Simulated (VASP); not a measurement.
# YZnSi (P-6m2) in VASP: notebook

YZnSi is run at these levels: r2SCAN; tasks: single point.

All numbers are computed with VASP 6.6.1; they aren't measurements. Logs are shortened: lines on timing, memory, paths and dates and some standing lists are left out, and cuts for length are marked.

### 1 The cell of the first run

Symmetry: P-6m2, No. 187, hexagonal system. The conventional cell has a = 4.081 Å, b = 4.081 Å, c = 4.076 Å, α = 90.00°, β = 90.00°, γ = 120.00°. Within 4.1 Å of Y (site symmetry -6m2) lie 6 Zn at 3.12 Å and 6 Si at 3.12 Å and 8 Y at 4.08 Å. Zn (site symmetry -6m2) has 3 Si at 2.36 Å and 6 Y at 3.12 Å within 3.2 Å. Si (site symmetry -6m2) has 3 Zn at 2.36 Å and 6 Y at 3.12 Å within 3.2 Å.

### 2 Single point, r2SCAN

Contents of POSCAR:

```
YZnSi
1.0
    4.0807598503      0.0000000000      0.0000000000
   -2.0403799251      3.5340416971      0.0000000000
    0.0000000000      0.0000000000      4.0764719793
Y Zn Si
1 1 1
Direct
    0.0000000000      0.0000000000      0.0000000000
    0.3333333333      0.6666666667      0.5000000000
    0.6666666667      0.3333333333      0.5000000000
```

Contents of INCAR.step1:

```
ALGO = Normal ; EDIFF = 1E-4
ENCUT = 520 ; GGA = PE
ISMEAR = 0 ; LASPH = True
LCHARG = False ; LREAL = False
LWAVE = True ; NBANDS = 20
NELM = 100 ; PREC = Accurate
SIGMA = 0.1
```

Contents of INCAR.step2:

```
ALGO = Normal ; EDIFF = 1E-6
ENCUT = 520 ; ISIF = 2
ISMEAR = 0 ; ISTART = 1
LASPH = True ; LCHARG = False
LMIXTAU = True ; LREAL = False
LWAVE = False ; METAGGA = R2SCAN
NBANDS = 20 ; NELM = 100
PREC = Accurate ; SIGMA = 0.1
```

Contents of KPOINTS:

```
k-points
0
Gamma
  12 12 10
```

Potentials or basis: VASP PAW PBE potentials, release 64 (Y_sv, Zn, Si).

The run is started by

```console
> cat potpaw_PBE.64/Y_sv/POTCAR potpaw_PBE.64/Zn/POTCAR potpaw_PBE.64/Si/POTCAR > POTCAR
> cp INCAR.step1 INCAR
> mpirun -np 1 vasp_std > vasp.out
> cp INCAR.step2 INCAR
> mpirun -np 1 vasp_std > vasp.out
```

OUTCAR:

```text
EDIFF = 1E-6
   ENCUT = 520
   ISIF = 2
   ISMEAR = 0
   ISTART = 1
   LASPH = True
   LREAL = False
   METAGGA = R2SCAN
   NELM = 100
   PREC = Accurate

 ion  position               nearest neighbor table
   1  0.000  0.000  0.000-   2 3.12   3 3.12   2 3.12   3 3.12   2 3.12   2 3.12   3 3.12   3 3.12
                             3 3.12   3 3.12   2 3.12   2 3.12
   2  0.333  0.667  0.500-   3 2.36   3 2.36   3 2.36   1 3.12   1 3.12   1 3.12   1 3.12   1 3.12
                             1 3.12
   3  0.667  0.333  0.500-   2 2.36   2 2.36   2 2.36   1 3.12   1 3.12   1 3.12   1 3.12   1 3.12
                             1 3.12

  LATTYP: Found a hexagonal cell.
 ALAT       =     4.0807598503
 C/A-ratio  =     0.9989492469

  Lattice vectors:

 A1 = (   4.0807598503,   0.0000000000,   0.0000000000)
 A2 = (  -2.0403799251,   3.5340416971,   0.0000000000)
 A3 = (   0.0000000000,   0.0000000000,   4.0764719793)

Analysis of symmetry for initial positions (statically):
=====================================================================
 Subroutine PRICEL returns:
 Original cell was already a primitive cell.

 Routine SETGRP: Setting up the symmetry group for a
 hexagonal supercell.

 Subroutine GETGRP returns: Found 12 space group operations
 (whereof 12 operations were pure point group operations)
 out of a pool of 24 trial point group operations.

The static configuration has the point symmetry D_3h.

Analysis of symmetry for dynamics (positions and initial velocities):
=====================================================================
 Subroutine PRICEL returns:
 Original cell was already a primitive cell.

 Routine SETGRP: Setting up the symmetry group for a
 hexagonal supercell.

 Subroutine GETGRP returns: Found 12 space group operations
 (whereof 12 operations were pure point group operations)
 out of a pool of 24 trial point group operations.

The dynamic configuration has the point symmetry D_3h.

 Subroutine INISYM returns: Found 12 space group operations
 (whereof 12 operations are pure point group operations),
 and found     1 'primitive' translations

----------------------------------------------------------------------------------------

                                     Primitive cell

  volume of cell :      58.7891

  direct lattice vectors                    reciprocal lattice vectors
     4.080759850  0.000000000  0.000000000     0.245052401  0.141481070  0.000000000
    -2.040379925  3.534041697  0.000000000     0.000000000  0.282962140  0.000000000
     0.000000000  0.000000000  4.076471979     0.000000000  0.000000000  0.245310162

  length of vectors
     4.080759850  4.080759850  4.076471979     0.282962140  0.282962140  0.245310162

  position of ions in fractional coordinates (direct lattice)
     0.000000000  0.000000000  0.000000000
     0.333333333  0.666666667  0.500000000
     0.666666667  0.333333333  0.500000000

  ion indices of the primitive-cell ions
   primitive index   ion index
                 1           1
                 2           2
                 3           3

----------------------------------------------------------------------------------------

 KPOINTS: k-points

Automatic generation of k-mesh.
 Grid dimensions read from file:
 generate k-points for:   12   12   10

 Generating k-lattice:

  Cartesian coordinates                     Fractional coordinates (reciprocal lattice)
     0.020421033  0.011790089  0.000000000     0.083333333  0.000000000  0.000000000
     0.000000000  0.023580178  0.000000000     0.000000000  0.083333333  0.000000000
     0.000000000  0.000000000  0.024531016     0.000000000  0.000000000  0.100000000

  Length of vectors
     0.023580178  0.023580178  0.024531016

  Shift w.r.t. Gamma in fractional coordinates (k-lattice)
     0.000000000  0.000000000  0.000000000

 Subroutine IBZKPT returns following result:
 ===========================================

 Found    114 irreducible k-points:

 Following reciprocal coordinates:
            Coordinates               Weight
  0.000000  0.000000  0.000000      1.000000
  0.083333  0.000000  0.000000      6.000000
  0.166667  0.000000  0.000000      6.000000
  0.250000  0.000000  0.000000      6.000000
  0.333333  0.000000  0.000000      6.000000
  0.416667  0.000000  0.000000      6.000000
[... 16 lines left out ...]
  0.250000  0.000000  0.100000     12.000000
  0.333333  0.000000  0.100000     12.000000
 [... further k-points ...]
   k-points           NKPTS =    114   k-points in BZ     NKDIM =    114   number of bands    NBANDS=     20
   number of dos      NEDOS =    301   number of ions     NIONS =      3
   total plane-waves  NPLWV =  27000
   dimension x,y,z NGX =    30 NGY =   30 NGZ =   30
   dimension x,y,z NGXF=    60 NGYF=   60 NGZF=   60
   ions per type =               1   1   1
   NGX,Y,Z   is equivalent  to a cutoff of  12.22, 12.22, 12.23 a.u.
   NGXF,Y,Z  is equivalent  to a cutoff of  24.44, 24.44, 24.47 a.u.
 SYSTEM =  unknown system
   PREC   = accura    normal or accurate (medium, high low for compatibility)
   ISTART =      1    job   : 0-new  1-cont  2-samecut
   ICHARG =      0    charge: 1-file 2-atom 10-const
   ISPIN  =      1    spin polarized calculation?
   LNONCOLLINEAR =      F non collinear calculations
   LSORBIT =      F    spin-orbit coupling
   LASPH  =      T    aspherical Exc in radial PAW
   ENCUT  =  520.0 eV  38.22 Ry    6.18 a.u.   7.59  7.59  7.58*2*pi/ulx,y,z
   NELM   =    100;   NELMIN=  2; NELMDL=  0     # of ELM steps
   EDIFF  = 0.1E-05   stopping-criterion for ELM
   LREAL  =      F    real-space projection
   EDIFFG = 0.1E-04   stopping-criterion for IOM
   NSW    =      0    number of steps for IOM
   IBRION =     -1    ionic relax: 0-MD 1-quasi-New 2-CG
   NFREE  =      0    steps in history (QN), initial steepest desc. (CG)
   ISIF   =      2    stress and relaxation
   ISYM   =      2    0-nonsym 1-usesym 2-fastsym
   POTIM  = 0.5000    time-step for ionic-motion
   TEBEG  =    0.0;   TEEND  =   0.0 temperature during run
   PSTRESS=    0.0 pullay stress
   NELECT =      27.0000    total number of electrons
   NUPDOWN=      -1.0000    fix difference up-down
   EMIN   =  10.00;   EMAX   =-10.00  energy-range for DOS
   EFERMI =   0.00;   METHOD = LEGACY
   ISMEAR =     0;   SIGMA  =   0.10  broadening in eV -4-tet -1-fermi 0-gaus
   EFERMI_NEDOS =   21; number of points for ismear=-14 and -15
   IALGO  =     38    algorithm
   IMIX   =      4    mixing-type and parameters
     AMIX     =   0.40;   BMIX     =  1.00
     AMIX_MAG =   1.60;   BMIX_MAG =  1.00
  volume/ion in A,a.u.               =      19.60       132.24
  Fermi-wavevector in a.u.,A,eV,Ry     =   1.263079  2.386872 21.706292  1.595367
  Thomas-Fermi vector in A             =   2.396454
   LORBIT       =      0    0 simple, 1 ext, 2 COOP (PROOUT), +10 PAW based schemes
   METAGGA = R2SCAN    functional components
   LHFCALC =     F    Hartree Fock is set to
   AEXX    =    0.0000 exact exchange contribution
   IVDW    =     0    specifies the selected vdW correction
   LEPSILON=     F    determine dielectric tensor
   LRPA    =     F    only Hartree local field effects (RPA)
 non-spin polarized calculation
 Gauss-broadening in eV      SIGMA  =   0.10
  energy-cutoff  :      520.00
  volume of cell :       58.79
 maximum number of plane-waves:      1606
   NGX = 15   NGY = 15   NGZ = 15

 number of electron      27.0000022 magnetization

 Free energy of the ion-electron system (eV)
  ---------------------------------------------------
  ext. energy  EPLUGINS =         0.00000000
  ---------------------------------------------------
  free energy    TOTEN  =       -40.15231071 eV

  energy without entropy =      -40.14628231  energy(sigma->0) =      -40.14929651

 E-fermi :   4.7342     XC(G=0): -11.3125

 val. band max:        4.7180861742   @ k =   0.4167   0.0833   0.0000
 cond. band min:       4.7348292106   @ k =   0.3333   0.1667   0.2000
 fundamental gap:      0.0167430364
 Fermi energy:         4.7342297711

 k-point     1 :       0.0000    0.0000    0.0000
  band No.  band energies     occupation
      1     -39.3548      2.00000
      2     -18.7283      2.00000
      3     -18.6110      2.00000
      4     -18.6110      2.00000
      5      -5.9573      2.00000
      6      -3.3219      2.00000
[... 12 lines left out ...]
     19       8.5101      0.00000
     20      10.0527      0.00000

 k-point     2 :       0.0833    0.0000    0.0000
  band No.  band energies     occupation
      1     -39.3542      2.00000
      2     -18.7269      2.00000
      3     -18.6214      2.00000
      4     -18.6133      2.00000
      5      -5.8713      2.00000
      6      -3.3262      2.00000
[... 12 lines left out ...]
     19       8.3669      0.00000
     20      10.1792      0.00000

 k-point     3 :       0.1667    0.0000    0.0000
  band No.  band energies     occupation
      1     -39.3526      2.00000
      2     -18.7230      2.00000
      3     -18.6496      2.00000
      4     -18.6195      2.00000
      5      -5.6219      2.00000
      6      -3.3340      2.00000
[... 12 lines left out ...]
     19       8.7223      0.00000
     20      10.2681      0.00000

 k-point     4 :       0.2500    0.0000    0.0000
  band No.  band energies     occupation
      1     -39.3503      2.00000
      2     -18.7177      2.00000
      3     -18.6876      2.00000
      4     -18.6280      2.00000
      5      -5.2389      2.00000
      6      -3.3260      2.00000
[... 429 lines left out ...]
 k-point    23 :       0.2500    0.0000    0.1000
  band No.  band energies     occupation
      1     -39.3498      2.00000
      2     -18.7292      2.00000
      3     -18.6857      2.00000
      4     -18.6269      2.00000
      5      -5.1879      2.00000
      6      -3.3206      2.00000
[... 12 lines left out ...]
     19       9.6938      0.00000
     20      10.7316      0.00000

 k-point    24 :       0.3333    0.0000    0.1000
  band No.  band energies     occupation
      1     -39.3476      2.00000
      2     -18.7256      2.00000
      3     -18.7207      2.00000
      4     -18.6353      2.00000
      5      -4.7626      2.00000
      6      -3.2537      2.00000
[... 12 lines left out ...]
     19      10.1283      0.00000
     20      11.1788      0.00000

 [... further k-points ...]

------------------------ aborting loop because EDIFF is reached ----------------------------------------

  FORCE on cell =-STRESS in cart. coord.  units (eV):
  Direction    XX          YY          ZZ          XY          YZ          ZX
  --------------------------------------------------------------------------------------
  -------------------------------------------------------------------------------------
  Total        0.0175093      0.0175093      0.0156300      0.0000000      0.0000000      0.0000000
  in kB        0.4771798      0.4771798      0.4259632      0.0000000      0.0000000      0.0000000
  external PRESSURE =       0.4601076 kB  Pullay stress =       0.0000000 kB

 VOLUME and BASIS-vectors are now :
 -----------------------------------------------------------------------------
  energy-cutoff  :      520.00
  volume of cell :       58.79
      direct lattice vectors                 reciprocal lattice vectors
     4.080759850  0.000000000  0.000000000     0.245052401  0.141481070  0.000000000
    -2.040379925  3.534041697  0.000000000     0.000000000  0.282962140  0.000000000
     0.000000000  0.000000000  4.076471979     0.000000000  0.000000000  0.245310162

 POSITION                                       TOTAL-FORCE (eV/Angst)
 -----------------------------------------------------------------------------------
      0.00000      0.00000      0.00000         0.000000     -0.000000      0.000000
     -0.00000      2.35603      2.03824         0.000000     -0.000000      0.000000
      2.04038      1.17801      2.03824        -0.000000      0.000000      0.000000
 -----------------------------------------------------------------------------------
    total drift:                                0.000031     -0.000018     -0.000000

  FREE ENERGIE OF THE ION-ELECTRON SYSTEM (eV)
  ---------------------------------------------------
  free  energy   TOTEN  =       -40.1523107132 eV

  energy  without entropy=      -40.1462823135  energy(sigma->0) =      -40.14929651
```

It took 4.3 min on 1 thread of AMD EPYC 9R45 (Zen 5), shared host; peak memory 0.28 GiB.

What came out:

```
Free energy            : -40.1523 eV
Pressure               : 0.0 GPa
Band gap on the k mesh : zero (an odd number of electrons rules out a gap without spin polarisation)
```

Levels at points of the mesh, in eV from the Fermi level:
| k point | band 10 | band 11 | band 12 | band 13 | band 14 | band 15 | band 16 | band 17 | band 18 | band 19 |
| --- | --- | --- | --- | --- | --- | --- | --- | --- | --- | --- |
| (0.00, 0.00, 0.00) | -7.70 | -0.96 | -0.96 | -0.73 | -0.16 | 2.11 | 3.34 | 3.34 | 3.78 | 3.78 |
| (0.50, 0.00, 0.00) | -7.23 | -6.31 | -1.66 | -1.03 | -0.67 | 2.80 | 3.31 | 4.07 | 4.40 | 4.46 |
| (0.00, 0.00, 0.50) | -7.31 | -4.90 | 0.35 | 0.35 | 1.09 | 1.09 | 1.87 | 1.87 | 3.66 | 3.70 |
| (0.50, 0.00, 0.50) | -7.04 | -5.26 | -2.52 | -2.32 | -1.29 | 2.50 | 4.36 | 4.37 | 5.06 | 5.65 |

Caveat: the PAW data sets were made with another functional, which shifts forces and pressure a little.

### 3 Single point, r2SCAN (biaxial strain in the a-b plane: +1.0 %)

Contents of POSCAR:

```
YZnSi
1.0
    4.1215674488      0.0000000000      0.0000000000
   -2.0607837244      3.5693821140      0.0000000000
    0.0000000000      0.0000000000      4.0520131475
Y Zn Si
1 1 1
Direct
    0.0000000000      0.0000000000      0.0000000000
    0.3333333333      0.6666666667      0.5000000000
    0.6666666667      0.3333333333      0.5000000000
```

Contents of INCAR.step1:

```
SYSTEM = YZnSi
  PREC = Accurate
  ENCUT = 520
  ISMEAR = 0
  SIGMA = 0.1
  LREAL = .FALSE.
  LASPH = .TRUE.
  NELM = 80
  NBANDS = 20
  GGA = PE
  ALGO = Normal
  EDIFF = 1E-4
  LWAVE = .TRUE.
  LCHARG = .FALSE.
```

Contents of INCAR.step2:

```
SYSTEM = YZnSi
  PREC = Accurate
  ENCUT = 520
  EDIFF = 1E-6
  ISMEAR = 0
  SIGMA = 0.1
  LREAL = .FALSE.
  LASPH = .TRUE.
  NELM = 80
  ALGO = Normal
  ISIF = 2
  LWAVE = .FALSE.
  LCHARG = .TRUE.
  METAGGA = R2SCAN
  LMIXTAU = .TRUE.
  LELF = .TRUE.
  LVHAR = .TRUE.
  NBANDS = 20
  ISTART = 1
```

Contents of KPOINTS:

```
Automatic mesh
0
G
  12 12 10
  0 0 0
```

Potentials or basis: VASP PAW PBE potentials, release 64 (Y_sv, Zn, Si).

The run is started by

```console
> cat potpaw_PBE.64/Y_sv/POTCAR potpaw_PBE.64/Zn/POTCAR potpaw_PBE.64/Si/POTCAR > POTCAR
> cp INCAR.step1 INCAR
> mpirun -np 1 vasp_std > vasp.out
> cp INCAR.step2 INCAR
> mpirun -np 1 vasp_std > vasp.out
```

Run time: 4.3 min. Hardware: 1 thread of AMD EPYC 9R45 (Zen 5), shared host; peak memory 0.29 GiB.

It converged, with:

```yaml
Free_energy: -40.1432 eV
Pressure: -1.5 GPa
Band_gap_on_the_k_mesh: zero (an odd number of electrons rules out a gap without spin polarisation)
```

Stress tensor (GPa, compression positive):
```
-2.37  0.00  0.00
 0.00 -2.37  0.00
 0.00  0.00  0.22
```

Levels at points of the mesh, in eV from the Fermi level:
| k point | band 9 | band 10 | band 11 | band 12 | band 13 | band 14 | band 15 | band 16 | band 17 | band 18 |
| --- | --- | --- | --- | --- | --- | --- | --- | --- | --- | --- |
| (0.00, 0.00, 0.00) | -7.67 | -7.67 | -1.03 | -1.03 | -0.59 | -0.12 | 1.89 | 3.31 | 3.31 | 3.67 |
| (0.50, 0.00, 0.00) | -7.70 | -7.21 | -6.28 | -1.69 | -0.92 | -0.70 | 2.80 | 3.37 | 3.94 | 4.29 |
| (0.00, 0.00, 0.50) | -7.70 | -7.28 | -4.84 | 0.27 | 0.27 | 1.03 | 1.03 | 1.85 | 1.85 | 3.48 |
| (0.50, 0.00, 0.50) | -7.69 | -7.01 | -5.19 | -2.54 | -2.32 | -1.28 | 2.41 | 4.26 | 4.44 | 4.90 |

Caveat: the cell differs from its parent crystal (biaxial strain in the a-b plane: +1.0 %); the PAW data sets were made with another functional, which shifts forces and pressure a little.

### 4 Single point, r2SCAN (biaxial strain in the a-b plane: +1.0 %, then relaxed in part)

POSCAR, as its differences from that of step 3:

```diff
@@ -4,3 +4,3 @@
    -2.0607837244      3.5693821140      0.0000000000
-    0.0000000000      0.0000000000      4.0520131475
+    0.0000000000      0.0000000000      4.0564998344
 Y Zn Si
```

Contents of INCAR.step1:

```
PREC = Accurate
ENCUT = 520
ISMEAR = 0
SIGMA = 0.1
LREAL = F
LASPH = T
NELM = 60
NBANDS = 20
GGA = PE
ALGO = Normal
EDIFF = 1E-4
LWAVE = T
LCHARG = F
```

Contents of INCAR.step2:

```
PREC = Accurate
ENCUT = 520
EDIFF = 1E-6
ISMEAR = 0
SIGMA = 0.1
LREAL = F
LASPH = T
NELM = 60
ALGO = Normal
ISIF = 2
LWAVE = F
LCHARG = T
METAGGA = R2SCAN
LMIXTAU = T
LELF = T
LVHAR = T
NBANDS = 20
ISTART = 1
```

Contents of KPOINTS:

```
regular mesh
0
Gamma
  12 12 10
```

The run is started by

```console
> cat potpaw_PBE.64/Y_sv/POTCAR potpaw_PBE.64/Zn/POTCAR potpaw_PBE.64/Si/POTCAR > POTCAR
> cp INCAR.step1 INCAR
> mpirun -np 1 vasp_std > vasp.out
> cp INCAR.step2 INCAR
> mpirun -np 1 vasp_std > vasp.out
```

It took 4.4 min on 1 thread of AMD EPYC 9R45 (Zen 5), shared host; peak memory 0.28 GiB.

Results (log left out):

| Property | Result |
| --- | --- |
| Free energy | -40.1432 eV |
| Pressure | -1.6 GPa |
| Band gap on the k mesh | zero (an odd number of electrons rules out a gap without spin polarisation) |

Stress tensor (GPa, compression positive):
```
-2.40  0.00  0.00
 0.00 -2.40  0.00
 0.00  0.00  0.06
```

Levels at points of the mesh, in eV from the Fermi level:
```csv
k point,band 9,band 10,band 11,band 12,band 13,band 14,band 15,band 16,band 17,band 18
"(0.00, 0.00, 0.00)",-7.67,-7.67,-1.03,-1.03,-0.60,-0.12,1.89,3.31,3.31,3.67
"(0.50, 0.00, 0.00)",-7.70,-7.21,-6.28,-1.69,-0.92,-0.70,2.80,3.36,3.94,4.29
"(0.00, 0.00, 0.50)",-7.70,-7.28,-4.84,0.27,0.27,1.04,1.04,1.84,1.84,3.48
"(0.50, 0.00, 0.50)",-7.69,-7.01,-5.20,-2.53,-2.32,-1.28,2.41,4.26,4.42,4.90
```

Caveat: the cell differs from its parent crystal (biaxial strain in the a-b plane: +1.0 %, then relaxed in part); the PAW data sets were made with another functional, which shifts forces and pressure a little.

### 5 Summary

| cell | gap on the mesh (eV) | pressure (GPa) |
| --- | --- | --- |
| a = 4.081, b = 4.081, c = 4.076 Å, angles 90.0, 90.0, 120.0°, 3 atoms | none | 0.0 |
| a = 4.122, b = 4.122, c = 4.052 Å, angles 90.0, 90.0, 120.0°, 3 atoms | none | -1.5 |
| a = 4.122, b = 4.122, c = 4.056 Å, angles 90.0, 90.0, 120.0°, 3 atoms | none | -1.6 |

Alike in all rows: task single point; level r2SCAN; potentials or basis VASP PAW PBE potentials, release 64 (Y_sv, Zn, Si); no spin polarisation; k mesh 12 × 12 × 10; cutoff (eV) 520; smearing gaussian 0.1 eV.

Caveats: the PAW data sets were made with another functional, which shifts forces and pressure a little.

Total energies depend on the potentials used, so only differences within one code and one set of settings carry meaning.

The gap in the log of VASP goes by the Fermi energy; the results here count the filled bands.